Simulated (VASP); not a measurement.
# TiOs (Pm-3m) in VASP: a series of runs, part 2 of 2

VASP 6.6.1. Earlier steps stand in the parts before.

**3. Electric field gradients, PBEsol (volume scaled by 0.96)**

INCAR

```
PREC     = Accurate       # precision mode
ENCUT    = 520            # plane-wave cutoff, eV
EDIFF    = 1E-8           # SCF threshold, eV
ISMEAR   = -1             # smearing method
SIGMA    = 0.03           # smearing width, eV
LREAL    = False          # projectors in reciprocal space
LASPH    = True           # aspherical terms in the spheres
NELM     = 80             # most SCF steps
ALGO     = Normal         # electronic algorithm
ISIF     = 2              # what is computed and relaxed
LWAVE    = False          # write WAVECAR
LCHARG   = False          # write CHGCAR
GGA      = PS             # functional
LEFG     = True         
NBANDS   = 17             # bands
```

KPOINTS

```
Automatic mesh
0
Gamma
  13 13 13
```

POSCAR

```
TiOs
1.0
    3.0383732756      0.0000000000      0.0000000000
    0.0000000000      3.0383732756      0.0000000000
    0.0000000000      0.0000000000      3.0383732756
Ti Os
1 1
Direct
    0.5000000000      0.5000000000      0.5000000000
    0.0000000000      0.0000000000      0.0000000000
```

Potentials or basis: VASP PAW PBE potentials, release 64 (Ti_sv, Os).

Started as:

```console
$ cat potpaw_PBE.64/Ti_sv/POTCAR potpaw_PBE.64/Os/POTCAR > POTCAR
$ mpirun -np 1 vasp_std > vasp.out
```

OUTCAR:

```text
PREC = Accurate
   ENCUT = 520
   EDIFF = 1E-8
   ISMEAR = -1
   LREAL = False
   LASPH = True
   NELM = 80
   ISIF = 2
   GGA = PS

 ion  position               nearest neighbor table
   1  0.500  0.500  0.500-   2 2.63   2 2.63   2 2.63   2 2.63   2 2.63   2 2.63   2 2.63   2 2.63

   2  0.000  0.000  0.000-   1 2.63   1 2.63   1 2.63   1 2.63   1 2.63   1 2.63   1 2.63   1 2.63

  LATTYP: Found a simple cubic cell.
 ALAT       =     3.0383732756

  Lattice vectors:

 A1 = (   3.0383732756,   0.0000000000,   0.0000000000)
 A2 = (   0.0000000000,   3.0383732756,   0.0000000000)
 A3 = (   0.0000000000,   0.0000000000,   3.0383732756)

Analysis of symmetry for initial positions (statically):
=====================================================================
 Subroutine PRICEL returns:
 Original cell was already a primitive cell.

 Routine SETGRP: Setting up the symmetry group for a
 simple cubic supercell.

 Subroutine GETGRP returns: Found 48 space group operations
 (whereof 48 operations were pure point group operations)
 out of a pool of 48 trial point group operations.

The static configuration has the point symmetry O_h .

Analysis of symmetry for dynamics (positions and initial velocities):
=====================================================================
 Subroutine PRICEL returns:
 Original cell was already a primitive cell.

 Routine SETGRP: Setting up the symmetry group for a
 simple cubic supercell.

 Subroutine GETGRP returns: Found 48 space group operations
[... 159 lines left out ...]
  band No.  band energies     occupation
      1     -46.8789      2.00000
      2     -23.1170      2.00000
      3     -23.1170      2.00000
      4     -23.1170      2.00000
      5       1.0436      2.00000
      6       4.2033      2.00000
[... 457 lines left out ...]
      4     -23.0937      2.00000
      5       4.0303      2.00000
      6       4.9447      2.00000
[... 9 lines left out ...]
     16      14.7834      0.00000
     17      19.9243      0.00000

 [... further k-points ...]

------------------------ aborting loop because EDIFF is reached ----------------------------------------

  FORCE on cell =-STRESS in cart. coord.  units (eV):
  Direction    XX          YY          ZZ          XY          YZ          ZX
  --------------------------------------------------------------------------------------
  -------------------------------------------------------------------------------------
  Total        1.1307421      1.1307421      1.1307421      0.0000000      0.0000000     -0.0000000
  in kB       64.5878415     64.5878415     64.5878415      0.0000000      0.0000000     -0.0000000
  external PRESSURE =      64.5878415 kB  Pullay stress =       0.0000000 kB

 VOLUME and BASIS-vectors are now :
 -----------------------------------------------------------------------------
  energy-cutoff  :      520.00
  volume of cell :       28.05
      direct lattice vectors                 reciprocal lattice vectors
     3.038373276  0.000000000  0.000000000     0.329123485  0.000000000  0.000000000
     0.000000000  3.038373276  0.000000000     0.000000000  0.329123485  0.000000000
     0.000000000  0.000000000  3.038373276     0.000000000  0.000000000  0.329123485

 POSITION                                       TOTAL-FORCE (eV/Angst)
 -----------------------------------------------------------------------------------
      1.51919      1.51919      1.51919         0.000000      0.000000      0.000000
      0.00000      0.00000      0.00000         0.000000      0.000000      0.000000
 -----------------------------------------------------------------------------------
    total drift:                                0.000000      0.000000     -0.000000

  FREE ENERGIE OF THE ION-ELECTRON SYSTEM (eV)
  ---------------------------------------------------
  free  energy   TOTEN  =       -22.0111295104 eV

  energy  without entropy=      -22.0100447472  energy(sigma->0) =      -22.01058713

 Electric field gradients (V/A^2)
---------------------------------------------------------------------
 ion       V_xx      V_yy      V_zz      V_xy      V_xz      V_yz
---------------------------------------------------------------------
   1       0.000     0.000    -0.000    -0.000    -0.000    -0.000
   2       0.000     0.000     0.000    -0.000    -0.000    -0.000
---------------------------------------------------------------------

 Electric field gradients after diagonalization (V/A^2)
 (convention: |V_zz| > |V_xx| > |V_yy|)
----------------------------------------------------------------------
 ion       V_xx      V_yy      V_zz     asymmetry (V_yy - V_xx)/ V_zz
----------------------------------------------------------------------
   1       0.000    -0.000     0.000      -1.213
   2       0.000     0.000     0.000      -0.515
----------------------------------------------------------------------

           NMR quadrupolar parameters

 Cq : quadrupolar parameter    Cq=e*Q*V_zz/h
 eta: asymmetry parameters     (V_yy - V_xx)/ V_zz
 Q  : nuclear electric quadrupole moment in mb (millibarn)
----------------------------------------------------------------------
 ion       Cq(MHz)       eta       Q (mb)
----------------------------------------------------------------------
   1       0.000      -1.213       1.000
   2       0.000      -0.515       1.000
----------------------------------------------------------------------
```

OSZICAR:

```text
N       E                     dE             d eps       ncg     rms          rms(c)
DAV:   1     0.180415910245E+03    0.18042E+03   -0.10389E+04  2912   0.136E+03
DAV:   2    -0.798192945055E+01   -0.18840E+03   -0.18137E+03  3027   0.393E+02
DAV:   3    -0.234789162140E+02   -0.15497E+02   -0.15238E+02  4318   0.103E+02
DAV:   4    -0.241053864598E+02   -0.62647E+00   -0.62396E+00  3502   0.162E+01
DAV:   5    -0.241224449095E+02   -0.17058E-01   -0.17054E-01  3570   0.243E+00    0.174E+01
DAV:   6    -0.226804756326E+02    0.14420E+01   -0.84887E+00  2995   0.317E+01    0.108E+01
DAV:   7    -0.222174663827E+02    0.46301E+00   -0.47558E+00  4069   0.173E+01    0.462E+00
DAV:   8    -0.220105510390E+02    0.20692E+00   -0.10403E+00  3067   0.103E+01    0.135E+00
DAV:   9    -0.220102121818E+02    0.33886E-03   -0.79449E-02  3344   0.358E+00    0.404E-01
DAV:  10    -0.220110377652E+02   -0.82558E-03   -0.46197E-03  4048   0.617E-01    0.180E-01
DAV:  11    -0.220111533990E+02   -0.11563E-03   -0.56112E-04  3236   0.219E-01    0.365E-02
DAV:  12    -0.220111286127E+02    0.24786E-04   -0.60414E-05  3584   0.694E-02    0.141E-02
DAV:  13    -0.220111294392E+02   -0.82648E-06   -0.80216E-06  3006   0.268E-02    0.533E-03
DAV:  14    -0.220111295380E+02   -0.98740E-07   -0.12270E-06  3026   0.128E-02    0.113E-03
DAV:  15    -0.220111295152E+02    0.22715E-07   -0.95659E-08  3448   0.283E-03    0.368E-04
DAV:  16    -0.220111295013E+02    0.13920E-07   -0.41733E-09  1591   0.746E-04    0.167E-04
DAV:  17    -0.220111295104E+02   -0.90854E-08   -0.63186E-10  1559   0.300E-04
   1 F= -.22011130E+02 E0= -.22010587E+02  d E =-.108476E-02
```

Run time: 16 s. Hardware: 1 thread of Intel Xeon 6975P-C (Granite Rapids), shared host; peak memory 0.16 GiB.

Results:

```yaml
Free_energy: -22.0111 eV
Pressure: 6.5 GPa
Band_gap_on_the_k_mesh: zero (band 10 reaches 10.41 eV, above the bottom of band 11 at 9.30 eV)
```

Caveat: without QUAD_EFG the Cq values of the log hold for a quadrupole moment of 1 mb, not for the nuclei; the PAW data sets were made with another functional, which shifts forces and pressure a little; spin-orbit coupling is left out, which moves the levels of the heavy elements.
